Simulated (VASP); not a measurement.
# Na20In4TeO15 (a cell with a defect) in VASP: a series of runs

Na20In4TeO15 (a cell with a defect) is run at these levels: PBEsol; tasks: single point.

All numbers are computed with VASP 6.6.1; they aren't measurements. Logs are shortened: lines on timing, memory, paths and dates and some standing lists are left out, and cuts for length are marked.

### Step 1. The cell of the first run

The cell holds a defect, 40 atoms: a = 9.362 Å, b = 9.172 Å, c = 10.585 Å, α = 56.03°, β = 54.33°, γ = 69.65°.

### Step 2. Single point, PBEsol

Contents of INCAR:

```
PREC = Accurate ; ENCUT = 520
EDIFF = 1E-6 ; ISMEAR = 0
SIGMA = 0.01 ; LREAL = Auto
LASPH = True ; NELM = 60
ALGO = Normal ; ISIF = 2
LWAVE = False ; LCHARG = False
GGA = PS ; NBANDS = 170
```

Contents of KPOINTS:

```
Automatic mesh
0
Gamma
  1 1 1
  0.25 0.25 0.25
```

Contents of POSCAR:

```
Na20In4TeO15
1.0
    0.0000000000      7.6018621900      5.4651511000
    7.3654373200      0.0000000000      5.4651511000
    7.3654373200      7.6018621900      0.0000000000
Na In O Te
20 4 15 1
Direct
    0.1261474626      0.1595182112      0.5801788621
    0.5760871599      0.6582059998      0.0812798336
    0.1472967627      0.5925516861      0.6611104020
    0.6482218208      0.0777604000      0.1472592427
    0.1517545614      0.6520352484      0.3609553084
    0.6382289418      0.1654611962      0.8474208138
    0.3417190128      0.8436195546      0.6575498896
    0.8231638300      0.2580792221      0.1767062867
    0.3386332791      0.9115739682      0.3483446450
    0.8403752197      0.4175125149      0.8569370596
    0.4188772266      0.8662851193      0.8731339810
    0.9179277757      0.3153972864      0.4234289932
    0.4017358778      0.3536372185      0.4090692200
    0.8916856361      0.9103186705      0.8643806526
    0.3383741893      0.4009979580      0.8523398124
    0.8524489812      0.8732790045      0.3511757843
    0.1350489954      0.6666998311      0.1081919043
    0.5904961612      0.1645111658      0.5976658214
    0.1425562537      0.1151709866      0.1592333537
    0.6506984670      0.5991039470      0.6607163798
    0.1109182709      0.1130880264      0.8884334540
    0.6036964837      0.6099696634      0.3954993657
    0.3859072988      0.3823475444      0.1160096305
    0.8831700837      0.8840505577      0.6142745684
    0.1330964930      0.9050639171      0.1077730682
    0.6169645016      0.3946483849      0.6137751555
    0.3851041014      0.6263121724      0.3825621518
    0.8911456947      0.1465441950      0.8667375548
    0.3300652669      0.0917000354      0.6692707755
    0.0892842145      0.3292050554      0.9099714737
    0.5873435997      0.8295414566      0.4121657596
    0.4016529674      0.1681120649      0.0933948637
    0.9057350600      0.6632938188      0.5981085698
    0.1767154909      0.4137362621      0.3331296593
    0.6655466803      0.9247142982      0.8223806271
    0.3908552628      0.6112284605      0.8930211198
    0.8644933445      0.0931931575      0.4003051847
    0.1067386267      0.8965177562      0.6076471887
    0.5997484810      0.3603543580      0.1346008932
    0.8892293266      0.5703981435      0.1105481271
```

Potentials or basis: VASP PAW PBE potentials, release 64 (Na_pv, In_d, O, Te).

On the command line:

```bash
> cat potpaw_PBE.64/Na_pv/POTCAR potpaw_PBE.64/In_d/POTCAR potpaw_PBE.64/O/POTCAR potpaw_PBE.64/Te/POTCAR > POTCAR
> mpirun -np 1 vasp_std > vasp.out
```

OUTCAR:

```text
PREC = Accurate
   ENCUT = 520
   EDIFF = 1E-6
   ISMEAR = 0
   LREAL = Auto
   LASPH = True
   NELM = 60
   ISIF = 2
   GGA = PS

 ion  position               nearest neighbor table
   1  0.126  0.160  0.580-  34 2.24  38 2.32  29 2.35  14 2.68  13 2.69  12 2.79  21 2.97
   2  0.576  0.658  0.081-  35 2.33  11 2.79  40 2.91  22 3.26  23 3.32
   3  0.147  0.593  0.661-  30 2.28  27 2.36  10 2.77  24 2.98
   4  0.648  0.078  0.147-  31 2.30  28 2.33   9 2.74  23 3.01
   5  0.152  0.652  0.361-  33 2.24  27 2.25  34 2.28  17 2.70
   6  0.638  0.165  0.847-  32 2.23  26 2.25  35 2.28  14 2.70
   7  0.342  0.844  0.658-  31 2.29  29 2.31
   8  0.823  0.258  0.177-  37 2.17  39 2.17  30 2.34  40 2.75  19 2.76  10 2.76  21 3.29
   9  0.339  0.912  0.348-  38 2.26  32 2.28  27 2.34   4 2.74  22 3.03
  10  0.840  0.418  0.857-  33 2.25  28 2.32  39 2.32   8 2.76   3 2.77  21 3.06
  11  0.419  0.866  0.873-  35 2.24  36 2.32  29 2.35  17 2.68  18 2.69   2 2.79  21 2.96
  12  0.918  0.315  0.423-  34 2.34   1 2.79  40 2.91  22 3.26  24 3.32
  13  0.402  0.354  0.409-  27 2.31  29 2.32  39 2.34   1 2.69  23 3.05  22 3.39
  14  0.892  0.910  0.864-  28 2.18  38 2.30  35 2.35   1 2.68   6 2.70  40 2.72  24 2.84  21 3.40
[... 18 lines left out ...]
  27  0.385  0.626  0.383-  22 2.08   5 2.25  13 2.31   9 2.34   3 2.36
  28  0.891  0.147  0.867-  21 2.10  14 2.18  10 2.32   4 2.33
  29  0.330  0.092  0.669-  21 2.08   7 2.31  18 2.32  13 2.32  11 2.35   1 2.35
  30  0.089  0.329  0.910-  21 2.05   3 2.28  15 2.28   8 2.34
  31  0.587  0.830  0.412-  22 2.06   7 2.29  16 2.30   4 2.30
  32  0.402  0.168  0.093-  23 2.05   6 2.23  19 2.25   9 2.28
  33  0.906  0.663  0.598-  24 2.05   5 2.24  10 2.25  20 2.28
  34  0.177  0.414  0.333-  23 2.07   1 2.24   5 2.28  12 2.34  17 2.34
  35  0.666  0.925  0.822-  24 2.07  11 2.24   6 2.28   2 2.33  14 2.35
  36  0.391  0.611  0.893-  23 2.09  20 2.26  17 2.30  11 2.32
  37  0.864  0.093  0.400-  24 2.05   8 2.17  19 2.32  18 2.34
  38  0.107  0.897  0.608-  24 2.09   9 2.26  14 2.30   1 2.32
  39  0.600  0.360  0.135-  23 2.05   8 2.17  10 2.32  13 2.34
  40  0.889  0.570  0.111-  17 2.72  14 2.72  22 2.74   8 2.75  12 2.91   2 2.91

  LATTYP: Found a face centered orthorhombic cell.
 ALAT       =    10.9303022000
 B/A-ratio  =     1.3477097312
 C/A-ratio  =     1.3909701765

  Lattice vectors:

 A1 = (   7.3654373200,   7.6018621900,   0.0000000000)
 A2 = (   0.0000000000,   7.6018621900,   5.4651511000)
 A3 = (   7.3654373200,   0.0000000000,   5.4651511000)

Analysis of symmetry for initial positions (statically):
=====================================================================
 Subroutine PRICEL returns:
 Original cell was already a primitive cell.

 Routine SETGRP: Setting up the symmetry group for a
 face centered orthorhombic supercell.

 Subroutine GETGRP returns: Found  1 space group operations
 (whereof  1 operations were pure point group operations)
 out of a pool of  8 trial point group operations.

The static configuration has the point symmetry C_1 .

Analysis of symmetry for dynamics (positions and initial velocities):
=====================================================================
 Subroutine PRICEL returns:
 Original cell was already a primitive cell.

 Routine SETGRP: Setting up the symmetry group for a
 face centered orthorhombic supercell.

 Subroutine GETGRP returns: Found  1 space group operations
 (whereof  1 operations were pure point group operations)
 out of a pool of  8 trial point group operations.

The dynamic configuration has the point symmetry C_1 .

 Subroutine INISYM returns: Found  1 space group operations
 (whereof  1 operations are pure point group operations),
 and found     1 'primitive' translations

----------------------------------------------------------------------------------------

                                     Primitive cell

  volume of cell :     611.9990

  direct lattice vectors                    reciprocal lattice vectors
     0.000000000  7.601862190  5.465151100    -0.067884632  0.065773358  0.091488779
     7.365437320  0.000000000  5.465151100     0.067884632 -0.065773358  0.091488779
     7.365437320  7.601862190  0.000000000     0.067884632  0.065773358 -0.091488779

  length of vectors
     9.362488200  9.171561670 10.584799274     0.131547157  0.131547157  0.131547157

  position of ions in fractional coordinates (direct lattice)
     0.126147463  0.159518211  0.580178862
     0.576087160  0.658206000  0.081279834
     0.147296763  0.592551686  0.661110402
     0.648221821  0.077760400  0.147259243
     0.151754561  0.652035248  0.360955308
     0.638228942  0.165461196  0.847420814
[... 32 lines left out ...]
     0.599748481  0.360354358  0.134600893
     0.889229327  0.570398144  0.110548127

  ion indices of the primitive-cell ions
   primitive index   ion index
                 1           1
                 2           2
[... 48 lines left out ...]
 SYSTEM =  unknown system
   PREC   = accura    normal or accurate (medium, high low for compatibility)
   ISTART =      0    job   : 0-new  1-cont  2-samecut
   ICHARG =      2    charge: 1-file 2-atom 10-const
   ISPIN  =      1    spin polarized calculation?
   LNONCOLLINEAR =      F non collinear calculations
   LSORBIT =      F    spin-orbit coupling
   LASPH  =      T    aspherical Exc in radial PAW
   ENCUT  =  520.0 eV  38.22 Ry    6.18 a.u.  17.41 17.05 19.68*2*pi/ulx,y,z
   NELM   =     60;   NELMIN=  2; NELMDL= -5     # of ELM steps
   EDIFF  = 0.1E-05   stopping-criterion for ELM
   LREAL  =      T    real-space projection
   EDIFFG = 0.1E-04   stopping-criterion for IOM
   NSW    =      0    number of steps for IOM
   IBRION =     -1    ionic relax: 0-MD 1-quasi-New 2-CG
   NFREE  =      0    steps in history (QN), initial steepest desc. (CG)
   ISIF   =      2    stress and relaxation
   ISYM   =      2    0-nonsym 1-usesym 2-fastsym
   POTIM  = 0.5000    time-step for ionic-motion
   TEBEG  =    0.0;   TEEND  =   0.0 temperature during run
   PSTRESS=    0.0 pullay stress
   NELECT =     288.0000    total number of electrons
   NUPDOWN=      -1.0000    fix difference up-down
   EMIN   =  10.00;   EMAX   =-10.00  energy-range for DOS
   EFERMI =   0.00;   METHOD = LEGACY
   ISMEAR =     0;   SIGMA  =   0.01  broadening in eV -4-tet -1-fermi 0-gaus
   EFERMI_NEDOS =   21; number of points for ismear=-14 and -15
   IALGO  =     38    algorithm
   IMIX   =      4    mixing-type and parameters
     AMIX     =   0.40;   BMIX     =  1.00
     AMIX_MAG =   1.60;   BMIX_MAG =  1.00
  volume/ion in A,a.u.               =      15.30       103.25
  Fermi-wavevector in a.u.,A,eV,Ry     =   1.273372  2.406325 22.061537  1.621477
  Thomas-Fermi vector in A             =   2.406199
   LORBIT       =      0    0 simple, 1 ext, 2 COOP (PROOUT), +10 PAW based schemes
   GGA     = PS    functional components
   LHFCALC =     F    Hartree Fock is set to
   AEXX    =    0.0000 exact exchange contribution
   IVDW    =     0    specifies the selected vdW correction
   LEPSILON=     F    determine dielectric tensor
   LRPA    =     F    only Hartree local field effects (RPA)
 non-spin polarized calculation
 Gauss-broadening in eV      SIGMA  =   0.01
  energy-cutoff  :      520.00
  volume of cell :      612.00
 maximum number of plane-waves:     16464
 NGX is ok and might be reduce to    70
   NGX = 35   NGY = 35   NGZ = 39

 number of electron     288.0000005 magnetization

 Free energy of the ion-electron system (eV)
  ---------------------------------------------------
  ext. energy  EPLUGINS =         0.00000000
  ---------------------------------------------------
  free energy    TOTEN  =      -174.48901510 eV

  energy without entropy =     -174.48901510  energy(sigma->0) =     -174.48901510

 E-fermi :   1.8037     XC(G=0):  -9.2036

 val. band max:        1.6758301100   @ k =   0.0000   0.0000  -0.2500
 cond. band min:       3.5470417270   @ k =   0.0000  -0.2500   0.0000
 fundamental gap:      1.8712116170
 Fermi energy:         1.8037427371

 k-point     1 :       0.2500    0.2500    0.2500
  band No.  band energies     occupation
      1     -20.5619      2.00000
      2     -20.5517      2.00000
      3     -20.4534      2.00000
      4     -20.4446      2.00000
      5     -20.4369      2.00000
      6     -20.4273      2.00000
[... 625 lines left out ...]
    155       6.9395      0.00000
    156       7.0904      0.00000
 [bands above 156 left out]

------------------------ aborting loop because EDIFF is reached ----------------------------------------

  FORCE on cell =-STRESS in cart. coord.  units (eV):
  Direction    XX          YY          ZZ          XY          YZ          ZX
  --------------------------------------------------------------------------------------
  -------------------------------------------------------------------------------------
  Total        9.0355342     14.8362578     12.5667023     -0.0085702     -0.0560434      2.6957652
  in kB       23.6544969     38.8404500     32.8988872     -0.0224363     -0.1467182      7.0573547
  external PRESSURE =      31.7979447 kB  Pullay stress =       0.0000000 kB

 VOLUME and BASIS-vectors are now :
 -----------------------------------------------------------------------------
  energy-cutoff  :      520.00
  volume of cell :      612.00
      direct lattice vectors                 reciprocal lattice vectors
     0.000000000  7.601862190  5.465151100    -0.067884632  0.065773358  0.091488779
     7.365437320  0.000000000  5.465151100     0.067884632 -0.065773358  0.091488779
     7.365437320  7.601862190  0.000000000     0.067884632  0.065773358 -0.091488779

 POSITION                                       TOTAL-FORCE (eV/Angst)
 -----------------------------------------------------------------------------------
      5.44819      5.36940      1.56121         0.000364      0.001260     -0.002247
      5.44664      4.99721      6.74560        -0.003203     -0.000465     -0.006462
      9.23377      6.14540      4.04338         0.004671      0.001150     -0.000368
      1.65737      6.04714      3.96760         0.003772     -0.006817      0.001968
      7.46112      3.89755      4.39283        -0.003994     -0.001706      0.004456
      7.46032     11.29370      4.39229        -0.005077      0.013866      0.009527
[... 32 lines left out ...]
      3.64556      5.58242      5.24711        -0.011735     -0.008110     -0.021660
      5.01547      7.60017      7.97708        -0.015076     -0.017519      0.007086
 -----------------------------------------------------------------------------------
    total drift:                                0.004364      0.021074     -0.016543

  FREE ENERGIE OF THE ION-ELECTRON SYSTEM (eV)
  ---------------------------------------------------
  free  energy   TOTEN  =      -174.4890151018 eV

  energy  without entropy=     -174.4890151018  energy(sigma->0) =     -174.48901510
```

It took 17 min on 1 thread of Intel Xeon Platinum 8559C (Emerald Rapids), shared host; peak memory 0.92 GiB.

What came out:

| Quantity | Value |
| --- | --- |
| Free energy | -174.4890 eV |
| Pressure | 3.2 GPa |
| Largest force | 0.046 eV/Å |
| Band gap on the k mesh | 1.87 eV |

Forces in eV/Å, atoms in the order of the input:
```
Na   0.000  0.001 -0.002
Na  -0.003  0.000 -0.006
Na   0.005  0.001  0.000
Na   0.004 -0.007  0.002
Na  -0.004 -0.002  0.004
Na  -0.005  0.014  0.010
Na   0.001  0.000 -0.008
Na   0.001 -0.013  0.006
Na  -0.010  0.003  0.004
Na   0.001  0.001  0.002
Na  -0.003 -0.001 -0.005
Na  -0.004  0.005 -0.005
Na   0.002 -0.001 -0.001
Na   0.004  0.002 -0.014
Na   0.011 -0.006  0.004
Na   0.006  0.004 -0.001
Na  -0.004 -0.014 -0.014
Na   0.002 -0.006 -0.002
Na  -0.002 -0.001  0.002
Na  -0.004  0.001  0.004
In  -0.012 -0.005  0.004
In  -0.036  0.006  0.018
In   0.007 -0.001 -0.011
In   0.000  0.008 -0.015
O    0.017  0.042 -0.002
O    0.003  0.014 -0.014
O    0.001 -0.007  0.001
O    0.003 -0.036 -0.001
O   -0.025 -0.010  0.013
O    0.022  0.009  0.035
O    0.027 -0.006  0.008
O   -0.020  0.006 -0.015
O   -0.025  0.004 -0.013
O    0.037  0.020 -0.016
O    0.031  0.024 -0.009
O   -0.016 -0.031  0.025
O    0.013 -0.027  0.028
O    0.001  0.031 -0.002
O   -0.012 -0.008 -0.022
Te  -0.015 -0.018  0.007
```

Stress tensor (GPa, compression positive):
```
 2.37  0.00  0.71
 0.00  3.88 -0.01
 0.71 -0.01  3.29
```

Levels at points of the mesh, in eV from the valence-band top:
```tsv
k point	band 142	band 143	band 144	band 145	band 146	band 147
(0.25, 0.25, 0.25)	-0.24	-0.17	-0.07	1.87	3.52	3.77
```

Caveat: the PAW data sets were made with another functional, which shifts forces and pressure a little; spin-orbit coupling is left out, which moves the levels of the heavy elements.

### Step 3. Single point, PBEsol, collinear spin

Contents of INCAR:

```
ALGO     = Normal         # electronic algorithm
EDIFF    = 1E-6           # SCF threshold, eV
ENCUT    = 520            # plane-wave cutoff, eV
GGA      = PS             # functional
ISIF     = 2              # what is computed and relaxed
ISMEAR   = 0              # smearing method
ISPIN    = 2              # spin polarisation
LASPH    = T              # aspherical terms in the spheres
LCHARG   = F              # write CHGCAR
LORBIT   = 11             # projections on sites
LREAL    = Auto         
LWAVE    = F              # write WAVECAR
MAGMOM   = 0 0 0 0 0 0 0 0 0 0 0 0 0 0 0 0 0 0 0 0 0.01 0.01 0 0 0.02 0.03 0.04 0.02 0.02 0.24 0.06 0 0 0 0.02 0 0.03 0.01 0.01 0.2 # initial moments
NBANDS   = 174            # bands
NELECT   = 287.0        
NELM     = 150            # most SCF steps
NUPDOWN  = 1.0            # fixed moment
PREC     = Accurate       # precision mode
SIGMA    = 0.01           # smearing width, eV
```

KPOINTS is that of step 2.

Contents of POSCAR:

```
Na20In4TeO15
1.0
    0.0000000000      7.6018621934      5.4651510980
    7.3654373237      0.0000000000      5.4651510980
    7.3654373237      7.6018621934      0.0000000000
Na In O Te
20 4 15 1
Direct
    0.1200383192      0.1650717002      0.5831734451
    0.5779111459      0.6535038470      0.0799146210
    0.1518673491      0.5969373770      0.6557954373
    0.6410355659      0.0806951321      0.1426087302
    0.1554190826      0.6539638837      0.3571389126
    0.6426709300      0.1672532569      0.8441366076
    0.3516808798      0.8516704881      0.6481199876
    0.7902096429      0.2227541175      0.2103058641
    0.3401538543      0.9125280378      0.3438005886
    0.8328665524      0.4228118255      0.8638684698
    0.4153310235      0.8676015058      0.8802448333
    0.9201722878      0.3135744043      0.4199467931
    0.3955622976      0.3551966989      0.4104578096
    0.8958656251      0.9036748818      0.8724308417
    0.3447991013      0.4037085023      0.8484872977
    0.8574987947      0.8640511787      0.3591556184
    0.1257474748      0.6704478133      0.1052484173
    0.5894503833      0.1610577235      0.6049675865
    0.1367652823      0.1184273037      0.1672106831
    0.6556055050      0.5964105965      0.6601832805
    0.1044343951      0.1175884488      0.8956298998
    0.6142404303      0.6047075540      0.3856711674
    0.3798349753      0.3870950479      0.1151740162
    0.8848493172      0.8817262284      0.6209631489
    0.1274965852      0.9084915550      0.1099382948
    0.6257945819      0.3963437193      0.6046912902
    0.3945780223      0.6266322411      0.3748377591
    0.8901119980      0.1469236073      0.8720365851
    0.3245983207      0.1019950087      0.6755293937
    0.0741690080      0.3391510769      0.9271448151
    0.6043103495      0.8265095978      0.3959315230
    0.4010524585      0.1738309630      0.0878582556
    0.9118578714      0.6630861428      0.5990991802
    0.1704679371      0.4192970607      0.3313469563
    0.6675043698      0.9216130524      0.8292818854
    0.3920525046      0.6170162875      0.8887742392
    0.8610386388      0.0901528675      0.4090196249
    0.1119441439      0.9001834293      0.6059371034
    0.5915530041      0.3588650752      0.1395365147
    0.9142959025      0.5402303401      0.0827617456
```

Potentials or basis: VASP PAW PBE potentials, release 64 (Na_pv, In_d, O, Te).

On the command line:

```bash
> cat potpaw_PBE.64/Na_pv/POTCAR potpaw_PBE.64/In_d/POTCAR potpaw_PBE.64/O/POTCAR potpaw_PBE.64/Te/POTCAR > POTCAR
> mpirun -np 1 vasp_std > vasp.out
```

Run time: 34 min. Hardware: 1 thread of Intel Xeon Platinum 8559C (Emerald Rapids), shared host; peak memory 1.4 GiB.

Results (log left out):

| Item | Value |
| --- | --- |
| Free energy | -176.1881 eV |
| Largest force | 0.073 eV/Å |
| Net moment | 1.00 μB per cell |
| Site moments | Na -0.00, +0.00 (each value once); In +0.01, +0.02, +0.00 (each value once); O +0.02, +0.20, +0.05, +0.00, +0.01 (each value once); Te +0.22 μB |
| Valence electrons inside the program's atomic spheres | Na 6.08, 6.07, 6.06, 6.05, 6.11, 6.10 (each value once); In 11.54, 11.51, 11.59 (each value once); O 4.94, 4.90, 4.92, 4.95, 4.93, 4.96 (each value once); Te 3.42 |

Forces in eV/Å, atoms in the order of the input:
```
Na   0.000  0.007 -0.007
Na   0.021  0.000  0.012
Na  -0.006  0.007  0.005
Na  -0.007  0.004 -0.009
Na   0.007  0.011  0.010
Na  -0.012  0.009  0.007
Na  -0.005 -0.003  0.000
Na  -0.019  0.013 -0.002
Na  -0.016  0.009 -0.003
Na  -0.009  0.006  0.009
Na  -0.005  0.003  0.010
Na  -0.004 -0.002 -0.010
Na   0.017  0.007 -0.001
Na   0.005 -0.002 -0.022
Na   0.003 -0.015  0.001
Na   0.009  0.000 -0.008
Na  -0.004 -0.019 -0.013
Na   0.005  0.003 -0.004
Na   0.008 -0.006  0.002
Na  -0.010 -0.004  0.005
In   0.047 -0.020  0.046
In  -0.062 -0.026  0.030
In  -0.009 -0.046 -0.034
In   0.001 -0.013 -0.003
O   -0.002  0.033 -0.020
O    0.016  0.040 -0.026
O    0.009 -0.027 -0.021
O    0.010 -0.023 -0.001
O   -0.036 -0.013  0.002
O   -0.012 -0.023 -0.025
O    0.041 -0.004  0.030
O   -0.007  0.019 -0.001
O   -0.027  0.001 -0.024
O    0.027  0.019 -0.002
O    0.025  0.017 -0.010
O   -0.001 -0.012  0.038
O   -0.009 -0.038  0.021
O    0.007  0.042 -0.010
O    0.008  0.005  0.010
Te  -0.004  0.045  0.021
```

Caveat: the k points lie up to 0.41 Å⁻¹ apart; the cell carries a net charge on a neutralising background, which shifts energy and pressure; the cell is charged against a uniform background, so pressure and absolute levels hang on convention; the PAW data sets were made with another functional, which shifts forces and pressure a little; spin-orbit coupling is left out, which moves the levels of the heavy elements; the total moment is fixed, so each spin has its own Fermi level and the state may be an excited one.
